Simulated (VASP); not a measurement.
# Cs3Bi (Fm-3m) in VASP: a series of runs

Runs on Cs3Bi. Level: r2SCAN. Tasks: single point, relaxation of volume and atoms at fixed shape.

Program: VASP 6.6.1. These are calculated values, not measurements. Logs are shortened: lines on timing, memory, paths and dates and some standing lists are left out, and cuts for length are marked.

### 1 The cell of the first run

The structure is cubic, space group Fm-3m (No. 225). The conventional cell has a = 9.368 Å, b = 9.368 Å, c = 9.368 Å, α = 90.00°, β = 90.00°, γ = 90.00°. Cs (site symmetry -43m) has 10 Cs at 4.06 to 4.68 Å and 4 Bi at 4.06 Å within 5.3 Å. Cs (site symmetry m-3m) has 8 Cs at 4.06 Å and 6 Bi at 4.68 Å within 5.3 Å. Bi (site symmetry m-3m) has 14 Cs at 4.06 to 4.68 Å within 5.3 Å.

### 2 Single point, r2SCAN

File POSCAR:

```
Cs3Bi
1.0
    0.0000000000      4.6840271217      4.6840271217
    4.6840271217      0.0000000000      4.6840271217
    4.6840271217      4.6840271217      0.0000000000
Cs Bi
3 1
Direct
    0.2500000000      0.2500000000      0.2500000000
    0.7500000000      0.7500000000      0.7500000000
    0.5000000000      0.5000000000      0.5000000000
    0.0000000000      0.0000000000      0.0000000000
```

File INCAR.step1:

```
SYSTEM = Cs3Bi
  PREC = Accurate
  ENCUT = 520
  ISMEAR = 1
  SIGMA = 0.05
  LREAL = .FALSE.
  LASPH = .TRUE.
  NELM = 80
  NBANDS = 29
  GGA = PE
  ALGO = Normal
  EDIFF = 1E-4
  LWAVE = .TRUE.
  LCHARG = .FALSE.
```

File INCAR.step2:

```
SYSTEM = Cs3Bi
  PREC = Accurate
  ENCUT = 520
  EDIFF = 1E-6
  ISMEAR = 1
  SIGMA = 0.05
  LREAL = .FALSE.
  LASPH = .TRUE.
  NELM = 80
  ALGO = Normal
  ISIF = 2
  LWAVE = .FALSE.
  LCHARG = .FALSE.
  METAGGA = R2SCAN
  LMIXTAU = .TRUE.
  NBANDS = 29
  ISTART = 1
```

File KPOINTS:

```
Automatic mesh
0
G
  4 4 4
  0 0 0
```

Potentials or basis: VASP PAW PBE potentials, release 64 (Cs_sv, Bi_d).

The run is started by

```
$ cat potpaw_PBE.64/Cs_sv/POTCAR potpaw_PBE.64/Bi_d/POTCAR > POTCAR
$ cp INCAR.step1 INCAR
$ mpirun -np 1 vasp_std > vasp.out
$ cp INCAR.step2 INCAR
$ mpirun -np 1 vasp_std > vasp.out
```

OUTCAR:

```text
SYSTEM = Cs3Bi
   PREC = Accurate
   ENCUT = 520
   EDIFF = 1E-6
   ISMEAR = 1
   LREAL = .FALSE.
   LASPH = .TRUE.
   NELM = 80
   ISIF = 2
   METAGGA = R2SCAN
   ISTART = 1

 ion  position               nearest neighbor table
   1  0.250  0.250  0.250-
   2  0.750  0.750  0.750-
   3  0.500  0.500  0.500-
   4  0.000  0.000  0.000-

  LATTYP: Found a face centered cubic cell.
 ALAT       =     9.3680542434

  Lattice vectors:

 A1 = (   0.0000000000,   4.6840271217,   4.6840271217)
 A2 = (   4.6840271217,   0.0000000000,   4.6840271217)
 A3 = (   4.6840271217,   4.6840271217,   0.0000000000)

Analysis of symmetry for initial positions (statically):
=====================================================================
 Subroutine PRICEL returns:
 Original cell was already a primitive cell.

 Routine SETGRP: Setting up the symmetry group for a
 face centered cubic supercell.

 Subroutine GETGRP returns: Found 48 space group operations
 (whereof 48 operations were pure point group operations)
 out of a pool of 48 trial point group operations.

The static configuration has the point symmetry O_h .

Analysis of symmetry for dynamics (positions and initial velocities):
=====================================================================
 Subroutine PRICEL returns:
 Original cell was already a primitive cell.

 Routine SETGRP: Setting up the symmetry group for a
 face centered cubic supercell.

 Subroutine GETGRP returns: Found 48 space group operations
 (whereof 48 operations were pure point group operations)
 out of a pool of 48 trial point group operations.

The dynamic configuration has the point symmetry O_h .

 Subroutine INISYM returns: Found 48 space group operations
 (whereof 48 operations are pure point group operations),
 and found     1 'primitive' translations

----------------------------------------------------------------------------------------

                                     Primitive cell

  volume of cell :     205.5361

  direct lattice vectors                    reciprocal lattice vectors
     0.000000000  4.684027122  4.684027122    -0.106745753  0.106745753  0.106745753
     4.684027122  0.000000000  4.684027122     0.106745753 -0.106745753  0.106745753
     4.684027122  4.684027122  0.000000000     0.106745753  0.106745753 -0.106745753

  length of vectors
     6.624214682  6.624214682  6.624214682     0.184889067  0.184889067  0.184889067

  position of ions in fractional coordinates (direct lattice)
     0.250000000  0.250000000  0.250000000
     0.750000000  0.750000000  0.750000000
     0.500000000  0.500000000  0.500000000
     0.000000000  0.000000000  0.000000000

  ion indices of the primitive-cell ions
   primitive index   ion index
                 1           1
                 2           2
                 3           3
                 4           4

----------------------------------------------------------------------------------------

 KPOINTS: Automatic mesh

Automatic generation of k-mesh.
 Grid dimensions read from file:
 generate k-points for:    4    4    4

 Generating k-lattice:

  Cartesian coordinates                     Fractional coordinates (reciprocal lattice)
    -0.026686438  0.026686438  0.026686438     0.250000000  0.000000000  0.000000000
     0.026686438 -0.026686438  0.026686438     0.000000000  0.250000000  0.000000000
     0.026686438  0.026686438 -0.026686438     0.000000000  0.000000000  0.250000000

  Length of vectors
     0.046222267  0.046222267  0.046222267

  Shift w.r.t. Gamma in fractional coordinates (k-lattice)
     0.000000000  0.000000000  0.000000000

 Subroutine IBZKPT returns following result:
 ===========================================

 Found      8 irreducible k-points:

 Following reciprocal coordinates:
            Coordinates               Weight
  0.000000  0.000000  0.000000      1.000000
  0.250000  0.000000  0.000000      8.000000
  0.500000  0.000000  0.000000      4.000000
  0.250000  0.250000  0.000000      6.000000
  0.500000  0.250000  0.000000     24.000000
 -0.250000  0.250000  0.000000     12.000000
  0.500000  0.500000  0.000000      3.000000
 -0.250000  0.500000  0.250000      6.000000
   k-points           NKPTS =      8   k-points in BZ     NKDIM =      8   number of bands    NBANDS=     29
   number of dos      NEDOS =    301   number of ions     NIONS =      4
   total plane-waves  NPLWV = 125000
   dimension x,y,z NGX =    50 NGY =   50 NGZ =   50
   dimension x,y,z NGXF=   100 NGYF=  100 NGZF=  100
   ions per type =               3   1
   NGX,Y,Z   is equivalent  to a cutoff of  12.55, 12.55, 12.55 a.u.
   NGXF,Y,Z  is equivalent  to a cutoff of  25.10, 25.10, 25.10 a.u.
 SYSTEM =  Cs3Bi
   PREC   = accura    normal or accurate (medium, high low for compatibility)
   ISTART =      1    job   : 0-new  1-cont  2-samecut
   ICHARG =      0    charge: 1-file 2-atom 10-const
   ISPIN  =      1    spin polarized calculation?
   LNONCOLLINEAR =      F non collinear calculations
   LSORBIT =      F    spin-orbit coupling
   LASPH  =      T    aspherical Exc in radial PAW
   ENCUT  =  520.0 eV  38.22 Ry    6.18 a.u.  12.32 12.32 12.32*2*pi/ulx,y,z
   NELM   =     80;   NELMIN=  2; NELMDL=  0     # of ELM steps
   EDIFF  = 0.1E-05   stopping-criterion for ELM
   LREAL  =      F    real-space projection
   EDIFFG = 0.1E-04   stopping-criterion for IOM
   NSW    =      0    number of steps for IOM
   IBRION =     -1    ionic relax: 0-MD 1-quasi-New 2-CG
   NFREE  =      0    steps in history (QN), initial steepest desc. (CG)
   ISIF   =      2    stress and relaxation
   ISYM   =      2    0-nonsym 1-usesym 2-fastsym
   POTIM  = 0.5000    time-step for ionic-motion
   TEBEG  =    0.0;   TEEND  =   0.0 temperature during run
   PSTRESS=    0.0 pullay stress
   NELECT =      42.0000    total number of electrons
   NUPDOWN=      -1.0000    fix difference up-down
   EMIN   =  10.00;   EMAX   =-10.00  energy-range for DOS
   EFERMI =   0.00;   METHOD = LEGACY
   ISMEAR =     1;   SIGMA  =   0.05  broadening in eV -4-tet -1-fermi 0-gaus
   EFERMI_NEDOS =   21; number of points for ismear=-14 and -15
   IALGO  =     38    algorithm
   IMIX   =      4    mixing-type and parameters
     AMIX     =   0.40;   BMIX     =  1.00
     AMIX_MAG =   1.60;   BMIX_MAG =  1.00
  volume/ion in A,a.u.               =      51.38       346.76
  Fermi-wavevector in a.u.,A,eV,Ry     =   0.964262  1.822192 12.650722  0.929802
  Thomas-Fermi vector in A             =   2.093879
   LORBIT       =      0    0 simple, 1 ext, 2 COOP (PROOUT), +10 PAW based schemes
   METAGGA = R2SCAN    functional components
   LHFCALC =     F    Hartree Fock is set to
   AEXX    =    0.0000 exact exchange contribution
   IVDW    =     0    specifies the selected vdW correction
   LEPSILON=     F    determine dielectric tensor
   LRPA    =     F    only Hartree local field effects (RPA)
 non-spin polarized calculation
 Methfessel and Paxton  Order N= 1 SIGMA  =   0.05
  energy-cutoff  :      520.00
  volume of cell :      205.54
 maximum number of plane-waves:      5577
 NGX is ok and might be reduce to    50
   NGX = 25   NGY = 25   NGZ = 25

 number of electron      42.0000004 magnetization

 Free energy of the ion-electron system (eV)
  ---------------------------------------------------
  ext. energy  EPLUGINS =         0.00000000
  ---------------------------------------------------
  free energy    TOTEN  =      -135.51014560 eV

  energy without entropy =     -135.51041738  energy(sigma->0) =     -135.51023619

 E-fermi :   2.4851     XC(G=0):  -8.2043

 val. band max:        2.4430506014   @ k =   0.5000   0.5000   0.0000
 cond. band min:       3.2338925433   @ k =   0.0000   0.0000   0.0000
 fundamental gap:      0.7908419419
 Fermi energy:         2.4851438470

 k-point     1 :       0.0000    0.0000    0.0000
  band No.  band energies     occupation
      1     -21.9722      2.00000
      2     -21.0169      2.00000
      3     -20.9809      2.00000
      4     -18.8959      2.00000
      5     -18.8959      2.00000
      6     -18.8959      2.00000
[... 21 lines left out ...]
     28       7.7233      0.00000
     29       7.7233      0.00000

 k-point     2 :       0.2500    0.0000    0.0000
  band No.  band energies     occupation
      1     -21.9670      2.00000
      2     -21.0157      2.00000
      3     -20.9886      2.00000
      4     -18.8958      2.00000
      5     -18.8958      2.00000
      6     -18.8953      2.00000
[... 21 lines left out ...]
     28       6.7577      0.00000
     29       7.1450      0.00000

 k-point     3 :       0.5000    0.0000    0.0000
  band No.  band energies     occupation
      1     -21.9619      2.00000
      2     -21.0081      2.00000
      3     -21.0027      2.00000
      4     -18.8958      2.00000
      5     -18.8958      2.00000
      6     -18.8947      2.00000
[... 21 lines left out ...]
     28       6.2406      0.00000
     29       6.5827      0.00000

 k-point     4 :       0.2500    0.2500    0.0000
  band No.  band energies     occupation
      1     -21.9653      2.00000
      2     -21.0166      2.00000
      3     -20.9898      2.00000
      4     -18.8958      2.00000
      5     -18.8958      2.00000
      6     -18.8952      2.00000
[... 21 lines left out ...]
     28       6.3430      0.00000
     29       7.1429      0.00000

 k-point     5 :       0.5000    0.2500    0.0000
  band No.  band energies     occupation
      1     -21.9602      2.00000
      2     -21.0120      2.00000
      3     -21.0009      2.00000
      4     -18.8957      2.00000
      5     -18.8955      2.00000
      6     -18.8948      2.00000
[... 21 lines left out ...]
     28       6.3447      0.00000
     29       6.3643      0.00000

 k-point     6 :      -0.2500    0.2500    0.0000
  band No.  band energies     occupation
      1     -21.9619      2.00000
      2     -21.0121      2.00000
      3     -20.9987      2.00000
      4     -18.8958      2.00000
      5     -18.8954      2.00000
      6     -18.8951      2.00000
[... 21 lines left out ...]
     28       6.4998      0.00000
     29       6.6491      0.00000

 k-point     7 :       0.5000    0.5000    0.0000
  band No.  band energies     occupation
      1     -21.9585      2.00000
      2     -21.0162      2.00000
      3     -20.9987      2.00000
      4     -18.8957      2.00000
      5     -18.8957      2.00000
      6     -18.8944      2.00000
[... 21 lines left out ...]
     28       5.6429      0.00000
     29       7.2356      0.00000

 k-point     8 :      -0.2500    0.5000    0.2500
  band No.  band energies     occupation
      1     -21.9585      2.00000
      2     -21.0075      2.00000
      3     -21.0075      2.00000
      4     -18.8957      2.00000
      5     -18.8951      2.00000
      6     -18.8951      2.00000
[... 21 lines left out ...]
     28       6.2240      0.00000
     29       6.8270      0.00000

------------------------ aborting loop because EDIFF is reached ----------------------------------------

  FORCE on cell =-STRESS in cart. coord.  units (eV):
  Direction    XX          YY          ZZ          XY          YZ          ZX
  --------------------------------------------------------------------------------------
  -------------------------------------------------------------------------------------
  Total        0.0357479      0.0357479      0.0357479      0.0000000     -0.0000000      0.0000000
  in kB        0.2786586      0.2786586      0.2786586      0.0000000     -0.0000000      0.0000000
  external PRESSURE =       0.2786586 kB  Pullay stress =       0.0000000 kB

 VOLUME and BASIS-vectors are now :
 -----------------------------------------------------------------------------
  energy-cutoff  :      520.00
  volume of cell :      205.54
      direct lattice vectors                 reciprocal lattice vectors
     0.000000000  4.684027122  4.684027122    -0.106745753  0.106745753  0.106745753
     4.684027122  0.000000000  4.684027122     0.106745753 -0.106745753  0.106745753
     4.684027122  4.684027122  0.000000000     0.106745753  0.106745753 -0.106745753

 POSITION                                       TOTAL-FORCE (eV/Angst)
 -----------------------------------------------------------------------------------
      2.34201      2.34201      2.34201        -0.000000     -0.000000      0.000000
      7.02604      7.02604      7.02604         0.000000      0.000000      0.000000
      4.68403      4.68403      4.68403        -0.000000      0.000000     -0.000000
      0.00000      0.00000      0.00000        -0.000000      0.000000     -0.000000
 -----------------------------------------------------------------------------------
    total drift:                               -0.000000     -0.000000     -0.000000

  FREE ENERGIE OF THE ION-ELECTRON SYSTEM (eV)
  ---------------------------------------------------
  free  energy   TOTEN  =      -135.5101455998 eV

  energy  without entropy=     -135.5104173767  energy(sigma->0) =     -135.51023619
```

Wall time 3.8 min (1 thread of Oxide Virtual Turin-like, shared host); peak memory 0.37 GiB.

Results:

- Free energy: -135.5101 eV
- Pressure: 0.0 GPa
- Band gap on the k mesh: 0.79 eV (least direct gap 1.17 eV)

Levels at points of the mesh, in eV from the valence-band top:
```csv
k point,band 19,band 20,band 21,band 22,band 23,band 24
"(0.00, 0.00, 0.00)",-0.38,-0.38,-0.38,0.79,1.42,1.42
"(0.50, 0.00, 0.00)",-0.77,-0.44,-0.44,2.59,2.82,2.82
"(0.50, 0.50, 0.00)",-0.80,0.00,0.00,1.45,1.70,2.81
```

Caveat: the PAW data sets were made with another functional, which shifts forces and pressure a little; spin-orbit coupling is left out, which moves the levels of the heavy elements.

### 3 Relaxation of volume and atoms at fixed shape, r2SCAN

This run uses another cell than the first one, of 51.80 Å³/atom.

File POSCAR:

```
Cs3Bi
1.0
    0.0000000000      4.6965938200      4.6965938200
    4.6965938200      0.0000000000      4.6965938200
    4.6965938200      4.6965938200      0.0000000000
Cs Bi
3 1
Direct
    0.2500000000      0.2500000000      0.2500000000
    0.7500000000      0.7500000000      0.7500000000
    0.5000000000      0.5000000000      0.5000000000
    0.0000000000      0.0000000000      0.0000000000
```

File INCAR.step1:

```
PREC = Accurate
ENCUT = 600
ISMEAR = 1
SIGMA = 0.05
LREAL = F
LASPH = T
NELM = 60
GGA = PE
ALGO = Normal
EDIFF = 1E-4
LWAVE = T
LCHARG = F
```

File INCAR.step2:

```
PREC = Accurate
ENCUT = 600
EDIFF = 1E-6
ISMEAR = 1
SIGMA = 0.05
LREAL = F
LASPH = T
NELM = 60
ALGO = Normal
ISIF = 8
LWAVE = F
LCHARG = F
METAGGA = R2SCAN
LMIXTAU = T
IBRION = 2
NSW = 60
EDIFFG = -0.01
ISTART = 1
```

File KPOINTS:

```
Automatic mesh
0
Gamma
  4 4 4
```

Potentials or basis: VASP PAW PBE potentials, release 64 (Cs_sv, Bi_d).

The run is started by

```
$ cat potpaw_PBE.64/Cs_sv/POTCAR potpaw_PBE.64/Bi_d/POTCAR > POTCAR
$ cp INCAR.step1 INCAR
$ mpirun -np 1 vasp_std > vasp.out
$ cp INCAR.step2 INCAR
$ mpirun -np 1 vasp_std > vasp.out
```

Wall time 11 min (1 thread of Oxide Virtual Turin-like, shared host); peak memory 0.44 GiB.

Results (log left out):

- Free energy: -135.5096 eV
- Relaxed volume: 51.69 Å³/atom
- Relaxed cell: a = 6.638 Å, b = 6.638 Å, c = 6.638 Å, α = 60.00°, β = 60.00°, γ = 60.00°
- Space group after relaxing (to 0.1 Å): Fm-3m (No. 225)
- Energy gained by relaxing: 0.0 meV/atom
- Ionic steps: 2
- Pressure after relaxing: 0.0 GPa
- Band gap on the k mesh: 0.77 eV (least direct gap 1.15 eV)

Final structure:
```
Cs Bi
1.0
     0.00000    4.69345    4.69345
     4.69345    0.00000    4.69345
     4.69345    4.69345    0.00000
Cs Bi
3 1
Direct
  0.25000 0.25000 0.25000
  0.75000 0.75000 0.75000
  0.50000 0.50000 0.50000
  0.00000 0.00000 0.00000
```

Levels at points of the mesh, in eV from the valence-band top:
| k point | band 19 | band 20 | band 21 | band 22 | band 23 | band 24 |
| --- | --- | --- | --- | --- | --- | --- |
| (0.00, 0.00, 0.00) | -0.38 | -0.38 | -0.38 | 0.77 | 1.43 | 1.43 |
| (0.50, 0.00, 0.00) | -0.77 | -0.44 | -0.44 | 2.59 | 2.81 | 2.81 |
| (0.50, 0.50, 0.00) | -0.80 | 0.00 | 0.00 | 1.45 | 1.70 | 2.81 |

Caveat: the PAW data sets were made with another functional, which shifts forces and pressure a little; spin-orbit coupling is left out, which moves the levels of the heavy elements.
